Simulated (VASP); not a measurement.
# Bi2BrClO2 in VASP: further runs

The runs below take Bi2BrClO2 through single point, with PBEsol.

Everything below comes from runs of VASP 6.6.1. Logs are shortened: lines on timing, memory, paths and dates and some standing lists are left out, and cuts for length are marked.

**1. The cell of the first run**

It takes space group P4mm (No. 99, tetragonal). The conventional cell has a = 3.947 Å, b = 3.947 Å, c = 7.849 Å, α = 90.00°, β = 90.00°, γ = 90.00°. Bi (site symmetry 4mm) has 4 O at 2.35 Å and 4 Br at 3.20 Å within 3.3 Å. Bi (site symmetry 4mm) has 4 O at 2.35 Å and 4 Cl at 3.10 Å within 3.2 Å. Within 4.2 Å of Br (site symmetry 4mm) lie 6 Bi at 3.20 to 4.12 Å and 4 O at 3.46 Å and 4 Cl at 3.66 Å and 4 Br at 3.95 Å. Cl (site symmetry 4mm) has 6 Bi at 3.10 to 3.95 Å and 4 O at 3.29 Å and 4 Br at 3.66 Å and 4 Cl at 3.95 Å within 4.1 Å. O (site symmetry 2mm) has 4 Bi at 2.35 Å and 4 O at 2.79 Å within 3.1 Å.

**2. Single point, PBEsol**

File INCAR:

```
  PREC = Accurate
  ENCUT = 520
  EDIFF = 1E-7
  ISMEAR = 0
  SIGMA = 0.1
  LREAL = Auto
  LASPH = True
  NELM = 60
  ALGO = Normal
  ISIF = 2
  LWAVE = False
  LCHARG = False
  GGA = PS
  NBANDS = 99
  ISYM = 0
```

File KPOINTS:

```
Automatic mesh
0
Gamma
  2 2 2
  0.5 0.5 0.5
```

File POSCAR:

```
Bi2BrClO2
1.0
   -3.9474330000      3.9474330000      0.0000000000
    0.0000000000      0.0000000000     -7.8487820000
   -3.9474330000     -7.8948660000      0.0000000000
Bi Br Cl O
6 3 3 6
Direct
    0.1666666667      0.1574870000      0.3333333333
    0.5000000000      0.1574870000      0.0000000000
    0.8333333333      0.1574870000      0.6666666667
    0.3333333333      0.8330120000      0.6666666667
    0.6666666667      0.8330120000      0.3333333333
    0.0000000000      0.8330120000      0.0000000000
    0.3333333333      0.3578100000      0.6666666667
    0.6666666667      0.3578100000      0.3333333333
    0.0000000000      0.3578100000      0.0000000000
    0.1666666667      0.6603570000      0.3333333333
    0.5000000000      0.6603570000      0.0000000000
    0.8333333333      0.6603570000      0.6666666667
    0.5000000000      0.9956670000      0.5000000000
    0.8333333333      0.9956670000      0.1666666667
    0.1666666667      0.9956670000      0.8333333333
    0.0000000000      0.9956670000      0.5000000000
    0.3333333333      0.9956670000      0.1666666667
    0.6666666667      0.9956670000      0.8333333333
```

Potentials or basis: VASP PAW PBE potentials, release 64 (Bi_d, Br, Cl, O).

Command:

```sh
$ cat potpaw_PBE.64/Bi_d/POTCAR potpaw_PBE.64/Br/POTCAR potpaw_PBE.64/Cl/POTCAR potpaw_PBE.64/O/POTCAR > POTCAR
$ mpirun -np 1 vasp_std > vasp.out
```

OUTCAR:

```text
PREC = Accurate
   ENCUT = 520
   EDIFF = 1E-7
   ISMEAR = 0
   LREAL = Auto
   LASPH = True
   NELM = 60
   ISIF = 2
   GGA = PS
   ISYM = 0

 ion  position               nearest neighbor table
   1  0.167  0.157  0.333-  17 2.35  14 2.35  13 2.35  16 2.35   9 3.20   8 3.20   8 3.20   7 3.20
                             6 3.78   5 3.78   5 3.78   4 3.78
   2  0.500  0.157  0.000-  14 2.35  15 2.35  17 2.35  18 2.35   7 3.20   8 3.20   9 3.20   9 3.20
                             4 3.78   5 3.78   6 3.78   6 3.78
   3  0.833  0.157  0.667-  18 2.35  15 2.35  13 2.35  16 2.35   9 3.20   7 3.20   7 3.20   8 3.20
                             6 3.78   4 3.78   4 3.78   5 3.78
   4  0.333  0.833  0.667-  15 2.35  16 2.35  18 2.35  13 2.35  11 3.10  12 3.10  12 3.10  10 3.10
                             2 3.78   3 3.78   3 3.78   1 3.78
   5  0.667  0.833  0.333-  14 2.35  16 2.35  17 2.35  13 2.35  11 3.10  10 3.10  10 3.10  12 3.10
                             2 3.78   1 3.78   1 3.78   3 3.78
   6  0.000  0.833  0.000-  17 2.35  18 2.35  14 2.35  15 2.35  10 3.10  12 3.10  11 3.10  11 3.10
                             1 3.78   3 3.78   2 3.78   2 3.78
   7  0.333  0.358  0.667-   2 3.20   3 3.20   3 3.20   1 3.20
   8  0.667  0.358  0.333-   2 3.20   1 3.20   1 3.20   3 3.20
   9  0.000  0.358  0.000-   1 3.20   3 3.20   2 3.20   2 3.20
  10  0.167  0.660  0.333-   6 3.10   5 3.10   5 3.10   4 3.10
  11  0.500  0.660  0.000-   4 3.10   5 3.10   6 3.10   6 3.10
  12  0.833  0.660  0.667-   6 3.10   4 3.10   4 3.10   5 3.10
  13  0.500  0.996  0.500-   1 2.35   3 2.35   4 2.35   5 2.35
  14  0.833  0.996  0.167-   1 2.35   2 2.35   5 2.35   6 2.35
  15  0.167  0.996  0.833-   2 2.35   3 2.35   4 2.35   6 2.35
  16  0.000  0.996  0.500-   1 2.35   3 2.35   4 2.35   5 2.35
  17  0.333  0.996  0.167-   1 2.35   2 2.35   5 2.35   6 2.35
  18  0.667  0.996  0.833-   3 2.35   2 2.35   4 2.35   6 2.35

IMPORTANT INFORMATION: All symmetrisations will be switched off!
NOSYMM: (Re-)initialisation of all symmetry stuff for point group C_1.

----------------------------------------------------------------------------------------

                                     Primitive cell

  volume of cell :     366.9045

  direct lattice vectors                    reciprocal lattice vectors
    -3.947433000  3.947433000  0.000000000    -0.168886126  0.084443063  0.000000000
     0.000000000  0.000000000 -7.848782000     0.000000000  0.000000000 -0.127408304
    -3.947433000 -7.894866000  0.000000000    -0.084443063 -0.084443063  0.000000000

  length of vectors
     5.582513285  7.848782000  8.826728525     0.188820429  0.127408304  0.119420525

  position of ions in fractional coordinates (direct lattice)
     0.166666667  0.157487000  0.333333333
[... 103 lines left out ...]
   PSTRESS=    0.0 pullay stress
   NELECT =     168.0000    total number of electrons
   NUPDOWN=      -1.0000    fix difference up-down
   EMIN   =  10.00;   EMAX   =-10.00  energy-range for DOS
   EFERMI =   0.00;   METHOD = LEGACY
   ISMEAR =     0;   SIGMA  =   0.10  broadening in eV -4-tet -1-fermi 0-gaus
   EFERMI_NEDOS =   21; number of points for ismear=-14 and -15
   IALGO  =     38    algorithm
   IMIX   =      4    mixing-type and parameters
     AMIX     =   0.40;   BMIX     =  1.00
     AMIX_MAG =   1.60;   BMIX_MAG =  1.00
  volume/ion in A,a.u.               =      20.38       137.56
  Fermi-wavevector in a.u.,A,eV,Ry     =   1.261809  2.384473 21.662674  1.592162
  Thomas-Fermi vector in A             =   2.395249
   LORBIT       =      0    0 simple, 1 ext, 2 COOP (PROOUT), +10 PAW based schemes
   GGA     = PS    functional components
   LHFCALC =     F    Hartree Fock is set to
   AEXX    =    0.0000 exact exchange contribution
   IVDW    =     0    specifies the selected vdW correction
   LEPSILON=     F    determine dielectric tensor
   LRPA    =     F    only Hartree local field effects (RPA)
 non-spin polarized calculation
 Gauss-broadening in eV      SIGMA  =   0.10
  energy-cutoff  :      520.00
  volume of cell :      366.90
 maximum number of plane-waves:      9896
 NGX is ok and might be reduce to    42
   NGX = 21   NGY = 29   NGZ = 33

 number of electron     168.0000011 magnetization

 Free energy of the ion-electron system (eV)
  ---------------------------------------------------
  ext. energy  EPLUGINS =         0.00000000
  ---------------------------------------------------
  free energy    TOTEN  =       -91.04904300 eV

  energy without entropy =      -91.04904300  energy(sigma->0) =      -91.04904300

 E-fermi :   4.2621     XC(G=0): -10.1914

 val. band max:        3.8103504592   @ k =  -0.2500   0.2500  -0.2500
 cond. band min:       7.2061104864   @ k =  -0.2500   0.2500   0.2500
 fundamental gap:      3.3957600272
 Fermi energy:         4.2621291069

 k-point     1 :       0.2500    0.2500    0.2500
  band No.  band energies     occupation
      1     -18.0722      2.00000
      2     -18.0701      2.00000
      3     -18.0610      2.00000
      4     -18.0525      2.00000
      5     -17.9797      2.00000
      6     -17.9533      2.00000
[... 781 lines left out ...]
     95       9.0637      0.00000
     96       9.1593      0.00000
 [bands above 96 left out]

------------------------ aborting loop because EDIFF is reached ----------------------------------------

  FORCE on cell =-STRESS in cart. coord.  units (eV):
  Direction    XX          YY          ZZ          XY          YZ          ZX
  --------------------------------------------------------------------------------------
  -------------------------------------------------------------------------------------
  Total       -9.1038797     -9.0876580     -7.2901277      0.8533326     -0.0000162     -0.0000119
  in kB      -39.7542932    -39.6834573    -31.8341064      3.7262833     -0.0000709     -0.0000518
  external PRESSURE =     -37.0906190 kB  Pullay stress =       0.0000000 kB

 VOLUME and BASIS-vectors are now :
 -----------------------------------------------------------------------------
  energy-cutoff  :      520.00
  volume of cell :      366.90
      direct lattice vectors                 reciprocal lattice vectors
    -3.947433000  3.947433000  0.000000000    -0.168886126  0.084443063  0.000000000
     0.000000000  0.000000000 -7.848782000     0.000000000  0.000000000 -0.127408304
    -3.947433000 -7.894866000  0.000000000    -0.084443063 -0.084443063  0.000000000

 POSITION                                       TOTAL-FORCE (eV/Angst)
 -----------------------------------------------------------------------------------
     -1.97372     -1.97372     -1.23608        -0.010972      0.007044      0.320540
     -1.97372      1.97372     -1.23608         0.000011      0.000003      0.330960
     -5.92115     -1.97372     -1.23608         0.010967     -0.007050      0.320535
     -3.94743     -3.94743     -6.53813         0.005187      0.022385     -0.298422
     -3.94743      0.00000     -6.53813        -0.005197     -0.022392     -0.298436
      0.00000      0.00000     -6.53813         0.000001      0.000007     -0.289132
[... 10 lines left out ...]
     -1.97372     -0.00000     -7.81477         0.000291     -0.001728     -0.005054
     -5.92115     -3.94743     -7.81477        -0.000299      0.001721     -0.005055
 -----------------------------------------------------------------------------------
    total drift:                               -0.000027     -0.000036     -0.026185

  FREE ENERGIE OF THE ION-ELECTRON SYSTEM (eV)
  ---------------------------------------------------
  free  energy   TOTEN  =       -91.0490429989 eV

  energy  without entropy=      -91.0490429989  energy(sigma->0) =      -91.04904300
```

OSZICAR:

```text
N       E                     dE             d eps       ncg     rms          rms(c)
DAV:   1     0.227855787178E+04    0.22786E+04   -0.79174E+04  1584   0.191E+03
DAV:   2     0.346174532228E+03   -0.19324E+04   -0.18831E+04  1664   0.534E+02
DAV:   3    -0.653257966915E+02   -0.41150E+03   -0.39462E+03  1856   0.244E+02
DAV:   4    -0.101096119712E+03   -0.35770E+02   -0.34951E+02  1840   0.699E+01
DAV:   5    -0.102910468848E+03   -0.18143E+01   -0.18035E+01  2151   0.152E+01    0.201E+01
DAV:   6    -0.913976025220E+02    0.11513E+02   -0.52206E+01  2247   0.438E+01    0.940E+00
DAV:   7    -0.911224837129E+02    0.27512E+00   -0.93510E+00  1768   0.107E+01    0.565E+00
DAV:   8    -0.911327683858E+02   -0.10285E-01   -0.31340E+00  2016   0.570E+00    0.242E+00
DAV:   9    -0.910411982652E+02    0.91570E-01   -0.28242E-01  2112   0.269E+00    0.900E-01
DAV:  10    -0.910490225032E+02   -0.78242E-02   -0.78983E-02  1864   0.109E+00    0.257E-01
DAV:  11    -0.910488462323E+02    0.17627E-03   -0.55843E-03  2648   0.277E-01    0.124E-01
DAV:  12    -0.910490477637E+02   -0.20153E-03   -0.11437E-03  2008   0.123E-01    0.489E-02
DAV:  13    -0.910490531115E+02   -0.53478E-05   -0.81343E-05  1872   0.473E-02    0.310E-02
DAV:  14    -0.910490469287E+02    0.61828E-05   -0.21316E-05  1944   0.162E-02    0.203E-02
DAV:  15    -0.910490437552E+02    0.31735E-05   -0.10999E-05  1680   0.112E-02    0.846E-03
DAV:  16    -0.910490429867E+02    0.76851E-06   -0.18184E-06  1944   0.627E-03    0.427E-03
DAV:  17    -0.910490429989E+02   -0.12231E-07   -0.55916E-07  1552   0.269E-03
   1 F= -.91049043E+02 E0= -.91049043E+02  d E =-.385451E-10
```

stdout:

```text
POSCAR found type information on POSCAR BiBrClO
 POSCAR found :  4 types and      18 ions
 scaLAPACK will be used
 -----------------------------------------------------------------------------
|                                                                             |
|                                                                             |
|     You enforced a specific xc type in the INCAR file but a different       |
|     I HOPE YOU KNOW WHAT YOU ARE DOING!                                     |
|                                                                             |
 -----------------------------------------------------------------------------

 LDA part: xc-table for (Slater+PW92), standard interpolation
 POSCAR, INCAR and KPOINTS ok, starting setup
 FFT: planning ... GRIDC
 FFT: planning ... GRID_SOFT
 FFT: planning ... GRID
 WAVECAR not read
 entering main loop
```

It took 7.3 min on 1 thread of Oxide Virtual Turin-like, shared host; peak memory 0.49 GiB.

Results:

```
Free energy            : -91.0490 eV
Pressure               : -3.7 GPa
Largest force          : 0.331 eV/Å
Band gap on the k mesh : 3.40 eV
```

Forces in eV/Å, atoms in the order of the input:
```
Bi  -0.011  0.007  0.321
Bi   0.000  0.000  0.331
Bi   0.011 -0.007  0.321
Bi   0.005  0.022 -0.298
Bi  -0.005 -0.022 -0.298
Bi   0.000  0.000 -0.289
Br   0.009  0.000  0.272
Br  -0.009  0.000  0.272
Br   0.000  0.000  0.271
Cl   0.000  0.000 -0.289
Cl   0.000  0.000 -0.289
Cl   0.000  0.000 -0.289
O    0.000  0.000 -0.007
O    0.000 -0.002 -0.005
O    0.000  0.002 -0.005
O    0.000  0.000 -0.007
O    0.000 -0.002 -0.005
O    0.000  0.002 -0.005
```

Stress tensor (GPa, compression positive):
```
-3.98  0.37  0.00
 0.37 -3.97  0.00
 0.00  0.00 -3.18
```

Caveat: the k points lie up to 0.59 Å⁻¹ apart; the PAW data sets were made with another functional, which shifts forces and pressure a little; spin-orbit coupling is left out, which moves the levels of the heavy elements; a shifted mesh leaves out Γ, where band edges can lie. A k mesh can miss the band edges.

**3. Single point, PBEsol**

File INCAR:

```
SYSTEM = Bi2BrClO2
PREC = Accurate
ENCUT = 520
EDIFF = 1E-6
ISMEAR = -1
SIGMA = 0.02
LREAL = Auto
LASPH = .True.
NELM = 100
ALGO = Normal
ISIF = 2
LWAVE = .False.
LCHARG = .False.
GGA = PS
NBANDS = 99
```

KPOINTS is that of step 2.

File POSCAR:

```
Bi2BrClO2
1.0
   -3.9474330000      3.9474330000      0.0000000000
    0.0000000000      0.0000000000     -7.8487820000
   -3.9474330000     -7.8948660000      0.0000000000
Bi Br Cl O
6 3 3 6
Direct
    0.1661578550      0.1571456565      0.3358352124
    0.5048658204      0.1546195320      0.0025943442
    0.8310570439      0.1569109704      0.6664728698
    0.3340887610      0.8269918823      0.6678595938
    0.6646923034      0.8370791799      0.3300280630
   -0.0038754299      0.8356978191     -0.0030044842
    0.3357082945      0.3551775295      0.6660705831
    0.6697572828      0.3587470005      0.3344196089
    0.0093948819      0.3598478082      0.0027925321
    0.1624836529      0.6657862328      0.3339278125
    0.5097912998      0.6593945405      0.0060849671
    0.8404996361      0.6630412209      0.6585540527
    0.5112881375      0.9954613340      0.5037074305
    0.8291547106      0.9992347857      0.1587011948
    0.1839229866      0.9837177284      0.8435059780
    0.0118142601      0.9991512059      0.5019915474
    0.3285872954      0.9978996741      0.1742599980
    0.6615454482      1.0013409724      0.8279194775
```

Potentials or basis: VASP PAW PBE potentials, release 64 (Bi_d, Br, Cl, O).

Command:

```sh
$ cat potpaw_PBE.64/Bi_d/POTCAR potpaw_PBE.64/Br/POTCAR potpaw_PBE.64/Cl/POTCAR potpaw_PBE.64/O/POTCAR > POTCAR
$ mpirun -np 1 vasp_std > vasp.out
```

Wall time 7.9 min (1 thread of Oxide Virtual Turin-like, shared host); peak memory 0.49 GiB.

The run converged. Its results:

| Quantity | Value |
| --- | --- |
| Free energy | -90.9106 eV |
| Pressure | -3.2 GPa |
| Largest force | 0.682 eV/Å |
| Band gap on the k mesh | 3.31 eV |

Forces in eV/Å, atoms in the order of the input:
```
Bi  -0.198  0.099  0.062
Bi   0.329 -0.052 -0.068
Bi  -0.012  0.071  0.257
Bi   0.063  0.107 -0.539
Bi  -0.103 -0.192 -0.135
Bi  -0.178 -0.024 -0.102
Br  -0.119  0.066  0.158
Br  -0.023 -0.067  0.318
Br   0.119 -0.030  0.303
Cl  -0.091  0.076 -0.237
Cl   0.088  0.033 -0.273
Cl  -0.070 -0.151 -0.234
O    0.205  0.023 -0.067
O   -0.319 -0.368  0.122
O    0.548  0.106 -0.392
O    0.123 -0.146  0.288
O    0.071  0.468  0.156
O   -0.432 -0.020  0.382
```

Stress tensor (GPa, compression positive):
```
-3.80  0.36 -0.17
 0.36 -3.30 -0.12
-0.17 -0.12 -2.63
```

Levels at points of the mesh, in eV from the valence-band top:
```csv
k point,band 81,band 82,band 83,band 84,band 85,band 86,band 87,band 88
"(0.25, 0.25, 0.25)",-0.36,-0.33,-0.12,-0.01,3.50,3.82,3.92,4.09
```

Caveat: the k points lie up to 0.59 Å⁻¹ apart; the atoms stand as in a frame of molecular dynamics; the PAW data sets were made with another functional, which shifts forces and pressure a little; spin-orbit coupling is left out, which moves the levels of the heavy elements; a shifted mesh leaves out Γ, where band edges can lie.

[end of part 1 of 2]
